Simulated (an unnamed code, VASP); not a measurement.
# Cross-check of CsI between VASP and the unnamed code

Wanted: the spread between two codes on one cell, functional and k mesh. The cell comes out of the VASP series on this material, whose earlier steps may have relaxed, scaled or displaced it; both programs get it as it stands.

Program: the unnamed code. Level of theory: plane waves, with VASP 6.6.1 beside it; relaxation of cell and atoms at LDA. Results are calculated unless marked as measured.

### Step 1. Set-up

The structure is cubic, space group Pm-3m (No. 221). The conventional cell has a = 4.407 Å, b = 4.407 Å, c = 4.407 Å, α = 90.00°, β = 90.00°, γ = 90.00°. Nearest to Cs lie 8 I at 3.82 Å. Nearest to I lie 8 Cs at 3.82 Å. Farther neighbours and most contacts between anions are not listed.

### Step 2. The unnamed code: relaxation of cell and atoms, LDA

The unnamed code runs on its default PAW (the set named soft_2) files.

The relaxed volume is the usual yardstick between codes: its relative difference is about their pressure difference at one cell divided by the bulk modulus.

The input, input.yaml:

```yaml
crystal:
  lattice:
    - [4.4073153891, 0.0, 0.0]
    - [0.0, 4.4073153891, 0.0]
    - [0.0, 0.0, 4.4073153891]
  atoms:
    - { symbol: Cs, position: [0.0, 0.0, 0.0] }
    - { symbol: I, position: [0.5, 0.5, 0.5] }
hamiltonian:
  xc: lda
  pseudopotentials: { kind: paw }
kpoints:
  mp_grid: { grid: [6, 6, 6] }
scf:
  occupations: { method: gaussian, width: 0.03 }
relax:
  f_tol: 0.01
  max_steps: 60
  cell: { stress_tol: 0.05 }
output:
  forces: true
  stress: true
```

On the command line:

```bash
> dft run input.yaml --threads 4 --pin off --max-ram 9216MiB --backend cpu --events-out ev --progress --plain --runs-dir out
```

Numbers of over 12 decimals in the logs are rounded to 6 here.

The program printed:

```text
Engine: dft, aarch64-unknown-linux-gnu
Pseudopotentials: kind: paw
Pseudopotential: Cs, paw, valence charge 9, recommended cutoff 420 eV (normal), Cs.paw
Pseudopotential: I, paw, valence charge 17, recommended cutoff 420 eV (normal), I.paw
Functional definition: SPW92
  exchange = slater_x
  correlation = pw_c
Crystal: 2 atoms, lattice volume = 85.610 Å³
Basis set: ecut = 420 eV, 1743 PW (Γ)
Bands: 17, of which v1, the nominal top of the filled ones, is band 13 counted from 1 (12 counted from 0)
Symmetry: 48 space group operations
Space group: Pm-3m (ITA 221), of the structure as read, at distance tolerance 4.4e-5 Å
k-points: 20 of 216
Non-local potential: Cs, projectors of the file, l = 0: 3, l = 1: 2, l = 2: 2, l = 3: 2
Non-local potential: I, projectors of the file, l = 0: 2, l = 1: 2, l = 2: 2, l = 3: 2
PAW form: soft (Blöchl's): semilocal exchange-correlation on the pseudo side does not see the compensation charge
PAW frozen core: Cs, regenerated for the run's functional, and the local potential with it (the file was generated under x = pbe(κ = 0.804, μ = 0.219515), c = pbe(β = 0.066725))
PAW frozen core: I, regenerated for the run's functional, and the local potential with it (the file was generated under x = pbe(κ = 0.804, μ = 0.219515), c = pbe(β = 0.066725))
PAW one-centre angular grid: Cs, 194 points (default); XC on 64 Gauss nodes
PAW one-centre angular grid: I, 590 points (default); XC on 64 Gauss nodes
Initial density: superposition of atomic densities (neutral atoms: chi_scale 0, normalization atom), corrected by the library's trained network
Initial wavefunctions: pseudopotential atomic-orbital guess
Functional: x = slater, c = lda
SCF iter   1: F=—  HF=-12863.905415 eV  |F-HF|=—  |Δ(HF+E_count)|=         —  Δρ=3.75e-3  dr2=5.99e-3  ethr=1.77e-3  ⟨swp⟩=7.6  Hψ=1997  notcnv=0
preconditioner: auto → Resta (q_TF=auto, 2.237 Å⁻¹)  ε∞=2.9  [insulator: Δε(μ)=3.784 eV  Ē_g=10.859 eV  σ=0.030 eV  W_gap=1.00  n_scr=18 (ndim 8)  ℏωp=15.0 eV  f_vac=0.001  D(μ)=0.00/eV (n_scr^D=0)  ε∞_Penn≈2.9]
SCF iter   2: F=—  HF=-12863.904333 eV  |F-HF|=—  |Δ(HF+E_count)|=   1.08e-3  Δρ=2.04e-3  dr2=1.98e-3  ethr=2.30e-5  ⟨swp⟩=2.2  Hψ=700  notcnv=0
SCF iter   3: F=—  HF=-12863.904340 eV  |F-HF|=—  |Δ(HF+E_count)|=   7.04e-6  Δρ=2.20e-4  dr2=4.27e-5  ethr=7.63e-6  ⟨swp⟩=2.5  Hψ=580  notcnv=0
SCF iter   4: F=—  HF=-12863.904342 eV  |F-HF|=—  |Δ(HF+E_count)|=   2.24e-6  Δρ=1.04e-4  dr2=1.64e-5  ethr=1.64e-7  ⟨swp⟩=2.0  Hψ=600  notcnv=0
SCF iter   5: F=—  HF=-12863.904333 eV  |F-HF|=—  |Δ(HF+E_count)|=   9.17e-6  Δρ=2.35e-5  dr2=7.52e-7  ethr=6.30e-8  ⟨swp⟩=2.0  Hψ=600  notcnv=0
SCF iter   6: F=-12863.904333 eV  HF=-12863.904333 eV  |F-HF|=1.07e-7  |Δ(HF+E_count)|=   1.65e-8  Δρ=8.01e-6  dr2=9.66e-8  ethr=3.85e-10  ⟨swp⟩=5.5  Hψ=1347  notcnv=0
SCF 1 converged in 6 iterations: F = -12863.904333 eV  dr2 = 9.66e-8
  greatest PAW one-centre occupation: 1.000 electrons in one spin orbital (limit 2), on the I atom at site 1 (counted from 0), in its partial waves of l = 2
relax step   1: F+E_penalty+E_count = -12863.90433266 eV  Δ(F+E_penalty+E_count) = +0.000e0 eV  max|allowed force component| = 2.136e-30 eV/Å  Δτ_max = 0.0000 Å  P = -0.069 GPa  Ω = 85.610 Å³  (6 SCF iters, dr2 threshold 1.00e-7 eV, accepted)
[...]
relax step   2: F+E_penalty+E_count = -12863.90439974 eV  Δ(F+E_penalty+E_count) = -6.708e-5 eV  max|allowed force component| = 4.717e-30 eV/Å  Δτ_max = 0.0000 Å  P = -0.037 GPa  Ω = 85.450 Å³  energy of the carried Pulay correction = +1.441e-5 eV  (4 SCF iters, dr2 threshold 1.18e-8 eV, accepted)
[...]
relax step   3: F+E_penalty+E_count = -12863.90439710 eV  Δ(F+E_penalty+E_count) = +2.645e-6 eV  max|allowed force component| = 3.665e-30 eV/Å  Δτ_max = 0.0000 Å  P = -0.037 GPa  Ω = 85.450 Å³  stress off target by 3.71e-2 GPa  SCF on the basis re-selected at this cell (its energy is not comparable with the rows above)  (4 SCF iters)
basis re-selected at this cell: Δ(F+E_penalty+E_count) = +2.645e-6 eV, ΔP = +0.000 GPa vs the last step (what re-selecting the basis moved, of the pressure what is left beyond the Pulay correction that the steps carried, after the strain that the cell walked since its last selection, with what the two solves' SCF thresholds leave and, on support functions, any second-order correction that the steps lacked; it is no m [...]
SCF converged after 4 iterations
Free energy (F): -12863.904397 eV
Harris-Foulkes:  -12863.904397 eV  (|F-HF|=5.46e-12)
Internal energy: -12863.904397 eV  (E = F + TS)
E sigma→0 (E₀):  -12863.904397 eV
Fermi energy:    6.654857 eV
--- Per-component energies (eV) ---
  E_band       = -415.185828
  E_kinetic    = 333.806093
  E_local      = -2332.860400  (includes V_loc(G=0)·N_el)
  E_nonlocal   = -52.574432
  E_hartree    = 1168.690582
  E_xc         = -301.336279
  E_vxc        = -256.903666  (∫ρ·V_xc dr)
  E_paw        = -9563.526114  (= ΣΔE_a)
  E_vpaw       = -444.034550  (= ΣTr[D̂ρ^β])
  E_aug_tail   = 0.000064  (compensation charges beyond the density's cutoff)
  E_ewald      = -2117.155682
  E_core_change = 1.051771  (= ΣΔE_core)
  E_smearing   = -0.000000  (= −TS)
  E_closure    = -0.000000  (closes the sum)
  Σ components = -12863.904397   (vs F -12863.904397, Δ=0.00e0)
--- Forces (eV/Å), atoms counted from 1 ---
  atom   1  Cs     0.00000000     0.00000000    -0.00000000
  atom   2  I      0.00000000     0.00000000    -0.00000000
  max |Σ_I F_I| component: 7.40e-30 eV/Å
--- Stress (GPa, compression-positive) ---
       -0.037077       0.000000       0.000000
        0.000000      -0.037077      -0.000000
        0.000000      -0.000000      -0.037077
  P = ⅓ Tr σ = -0.0371 GPa (-0.371 kbar)
--- Relaxed structure (2 steps of the walk, 2 accepted, 1 SCFs on fresh bases) ---
  F+E_penalty+E_count = -12863.90439710 eV   max|allowed force component| = 3.665e-30 eV/Å   (the final SCF, on the basis selected at the relaxed cell)
  cell:  # Å, volume = 85.4496 Å³
    - [4.404568, 0, 0]
    - [0, 4.404568, 0]
    - [0, 0.0, 4.404568]
  atoms:
    - { symbol: Cs, position: [0, 0, 0] }
    - { symbol: I, position: [0.5, 0.5, 0.5] }
```

Wall time 1.2 s (4 threads of Arm Neoverse V2, shared host); peak memory 0.37 GiB; 3.9 s of CPU time.

### Step 3. VASP: relaxation of cell and atoms, LDA

The same cell, functional (in two slightly different forms), mesh and smearing now go to VASP, with its own data sets and cutoff.

Lines of VASP's logs that name or quote its potential files are left out.

The input, INCAR:

```
SYSTEM = CsI
PREC = Accurate
ENCUT = 450
EDIFF = 1E-06
NELM = 100
ISMEAR = 0
SIGMA = 0.03
LREAL = .FALSE.
ALGO = Normal
GGA = CA
NBANDS = 14
LORBIT = 11
LWAVE = .FALSE.
LCHARG = .FALSE.
KPAR = 2
IBRION = 2
NSW = 50
ISIF = 3
EDIFFG = -0.01
```

The input, POSCAR:

```
CsI
1.0
    4.4073153891      0.0000000000      0.0000000000
    0.0000000000      4.4073153891      0.0000000000
    0.0000000000      0.0000000000      4.4073153891
Cs I
1 1
Direct
    0.0000000000      0.0000000000      0.0000000000
    0.5000000000      0.5000000000      0.5000000000
```

The input, KPOINTS:

```
Automatic mesh
0
Gamma
6 6 6
0 0 0
```

Potentials, in the order of the species: Cs_sv and I (LDA family, release 64).

On the command line:

```bash
> mpirun -np 2 vasp_std
```

The program printed:

```text
[banner, memory and clock lines left out]
running    2 mpi-ranks, on    1 nodes
 distrk:  each k-point on    1 cores,    2 groups
 distr:  one band on    1 cores,    1 groups

 POSCAR found type information on POSCAR CsI
 POSCAR found :  2 types and       2 ions
 LDA part: xc-table for (Slater(with rela. corr.)+CA(PZ))
 , standard interpolation
 POSCAR, INCAR and KPOINTS ok, starting setup
 FFT: planning ... GRIDC
 FFT: planning ... GRID_SOFT
 FFT: planning ... GRID
 WAVECAR not read
 entering main loop
       N       E                     dE             d eps       ncg     rms          rms(c)
DAV:   1     0.790294576053E+02    0.79029E+02   -0.59066E+03   560   0.862E+02
DAV:   2    -0.135730774517E+00   -0.79165E+02   -0.73777E+02   804   0.143E+02
DAV:   3    -0.623766188378E+01   -0.61019E+01   -0.60792E+01   752   0.444E+01
DAV:   4    -0.631805703942E+01   -0.80395E-01   -0.80387E-01   690   0.611E+00
DAV:   5    -0.631871973288E+01   -0.66269E-03   -0.66265E-03   758   0.518E-01    0.170E+00
DAV:   6    -0.621367754976E+01    0.10504E+00   -0.84460E-02   656   0.159E+00    0.119E+00
DAV:   7    -0.618778740011E+01    0.25890E-01   -0.69781E-02   698   0.140E+00    0.473E-01
DAV:   8    -0.618731628741E+01    0.47111E-03   -0.75120E-03   572   0.468E-01    0.103E-01
DAV:   9    -0.618720568239E+01    0.11061E-03   -0.24525E-04   742   0.118E-01    0.516E-02
DAV:  10    -0.618722300866E+01   -0.17326E-04   -0.12610E-04   674   0.498E-02    0.205E-02
DAV:  11    -0.618721609088E+01    0.69178E-05   -0.48400E-05   662   0.373E-02    0.447E-03
DAV:  12    -0.618721493349E+01    0.11574E-05   -0.31245E-06   636   0.115E-02    0.126E-03
DAV:  13    -0.618721493060E+01    0.28856E-08   -0.49225E-07   322   0.370E-03
   1 F= -.61872149E+01 E0= -.61872149E+01  d E =-.618721E+01
 curvature:   0.00 expect dE= 0.000E+00 dE for cont linesearch  0.000E+00
 trial: gam= 0.00000 g(F)=  0.000E+00 g(S)=  0.593E-06 ort = 0.000E+00 (trialstep = 0.100E+01)
 search vector abs. value=  0.593E-06
 reached required accuracy - stopping structural energy minimisation
```

Hardware: 2 MPI ranks of Intel Xeon Platinum 8488C (Sapphire Rapids), shared host.

Parts of OUTCAR (step 3):

```text
ion  position               nearest neighbor table
   1  0.000  0.000  0.000-
   2  0.500  0.500  0.500-

  LATTYP: Found a simple cubic cell.
 ALAT       =     4.4073153891

 Subroutine GETGRP returns: Found 48 space group operations
 (whereof 48 operations were pure point group operations)

The static configuration has the point symmetry O_h .

 Found     20 irreducible k-points:

   k-points           NKPTS =     20   k-points in BZ     NKDIM =     20   number of bands    NBANDS=     14

   dimension x,y,z NGX =    30 NGY =   30 NGZ =   30
   dimension x,y,z NGXF=    60 NGYF=   60 NGZF=   60

   ENCUT  =  450.0 eV  33.07 Ry    5.75 a.u.   7.62  7.62  7.62*2*pi/ulx,y,z

   NELECT =      16.0000    total number of electrons

 k-points in reciprocal lattice and weights: Automatic mesh
   0.00000000  0.00000000  0.00000000       0.005
   0.16666667  0.00000000  0.00000000       0.028
   0.33333333  0.00000000  0.00000000       0.028
   0.50000000  0.00000000  0.00000000       0.014
   0.16666667  0.16666667  0.00000000       0.056
   0.33333333  0.16666667  0.00000000       0.111
   0.50000000  0.16666667  0.00000000       0.056
   0.33333333  0.33333333  0.00000000       0.056
   0.50000000  0.33333333  0.00000000       0.056
[...]
0.50000000  0.50000000  0.33333333       0.028
   0.50000000  0.50000000  0.50000000       0.005

 average (electrostatic) potential at core
       1 -47.3175       2 -93.2123

 E-fermi :   1.5222

 k-point     1 :       0.0000    0.0000    0.0000
  band No.  band energies     occupation
    ...
      4      -5.5666      2.00000
      5      -5.5666      2.00000
      6       1.2881      2.00000
      7       1.2881      2.00000
      8       1.2881      2.00000
      9       5.1289      0.00000
     10       5.1289      0.00000
     11       5.2802      0.00000
     12       9.2523      0.00000
     13       9.2523      0.00000
    ...

 k-point     2 :       0.1667    0.0000    0.0000
  band No.  band energies     occupation
    ...
      4      -5.5414      2.00000
      5      -5.5414      2.00000
      6       0.6845      2.00000
      7       1.2251      2.00000
      8       1.2251      2.00000
      9       5.3105      0.00000
     10       5.7293      0.00000
     11       6.0866      0.00000
     12       9.1547      0.00000
     13       9.1547      0.00000
    ...

 k-point     3 :       0.3333    0.0000    0.0000
  band No.  band energies     occupation
    ...
      4      -5.4897      2.00000
      5      -5.4897      2.00000
      6      -0.1911      2.00000
      7       1.0951      2.00000
      8       1.0951      2.00000
      9       5.8133      0.00000
     10       7.1062      0.00000
     11       7.5694      0.00000
     12       8.7616      0.00000
     13       9.2152      0.00000
    ...

  Total        0.0028631      0.0028631      0.0028631     -0.0000000     -0.0000000      0.0000000
  in kB        0.0535825      0.0535825      0.0535825     -0.0000000     -0.0000000      0.0000000
  external PRESSURE =       0.0535825 kB  Pullay stress =       0.0000000 kB

  energy-cutoff  :      450.00
  volume of cell :       85.61
      direct lattice vectors                 reciprocal lattice vectors
     4.407315389  0.000000000  0.000000000     0.226895493  0.000000000  0.000000000
     0.000000000  4.407315389  0.000000000     0.000000000  0.226895493  0.000000000
     0.000000000  0.000000000  4.407315389     0.000000000  0.000000000  0.226895493

 POSITION                                       TOTAL-FORCE (eV/Angst)
 -----------------------------------------------------------------------------------
      0.00000      0.00000      0.00000         0.000000      0.000000      0.000000
      2.20366      2.20366      2.20366         0.000000      0.000000      0.000000
 -----------------------------------------------------------------------------------
    total drift:                                0.000000     -0.000000     -0.000000

  FREE ENERGIE OF THE ION-ELECTRON SYSTEM (eV)
  ---------------------------------------------------
  free  energy   TOTEN  =        -6.1872149306 eV

  energy  without entropy=       -6.1872149306  energy(sigma->0) =       -6.18721493

 reached required accuracy - stopping structural energy minimisation

 total charge
# of ion       s       p       d       tot
------------------------------------------
    1        1.835   4.676   0.042   6.554
    2        1.501   2.838   0.003   4.343
--------------------------------------------------
tot          3.336   7.514   0.046  10.896

[... 3 further parts left out ...]
```

### Step 4. Comparison

Known differences besides the PAW data sets themselves: the two LDA forms differ slightly; both relaxations stop at a tolerance, which leaves soft axes loose, and VASP keeps its plane-wave basis; the data sets hold 26 valence electrons in the unnamed code (default PAW (the set named soft_2) files) and 16 in VASP; the cutoff is 420 eV in the unnamed code and 450 eV in VASP; the unnamed code makes its cores anew for this functional, VASP keeps those of its LDA data sets; the unnamed code adds a Pulay correction to the stress that steers its cell, VASP none. Total energies have different zeros and are not compared.

The two programs side by side:

| quantity | unnamed code | VASP | difference |
| --- | --- | --- | --- |
| volume (Å³) | 85.45 | 85.61 | -0.19 % |
| edge a after relaxation, in the typed setting (Å) | 4.405 | 4.407 | -0.06 % |

The walks stopped with -0.04 GPa left in the unnamed code and 0.01 GPa in VASP; each walk ends within a tolerance, so the volume difference is uncertain by about these residues over the bulk modulus, most in soft cells.

### Step 5. Outcome

- difference in volume (relaxation of cell and atoms, LDA): -0.19 %

The difference in volume is -0.19 % (relaxation of cell and atoms, LDA), within the 1.2 % picked in this series as the mark of a large difference, as far as the stopping tolerances let one tell. Differences of this kind measure data sets and numerical settings, not the functional's error against experiment.

[Lines on the potential files, build, host, timing and source positions are cut from VASP's logs without a mark.]

[Logs are printed without paths, hosts, clocks, repeated set-up lines and the standing remarks that a program may print on its own settings, such as how far it seeks lower states.]

[Hosts, paths, dates, database ids (printed as entryN), source tags and the programs' standing remarks are cut or masked in the printed files.]
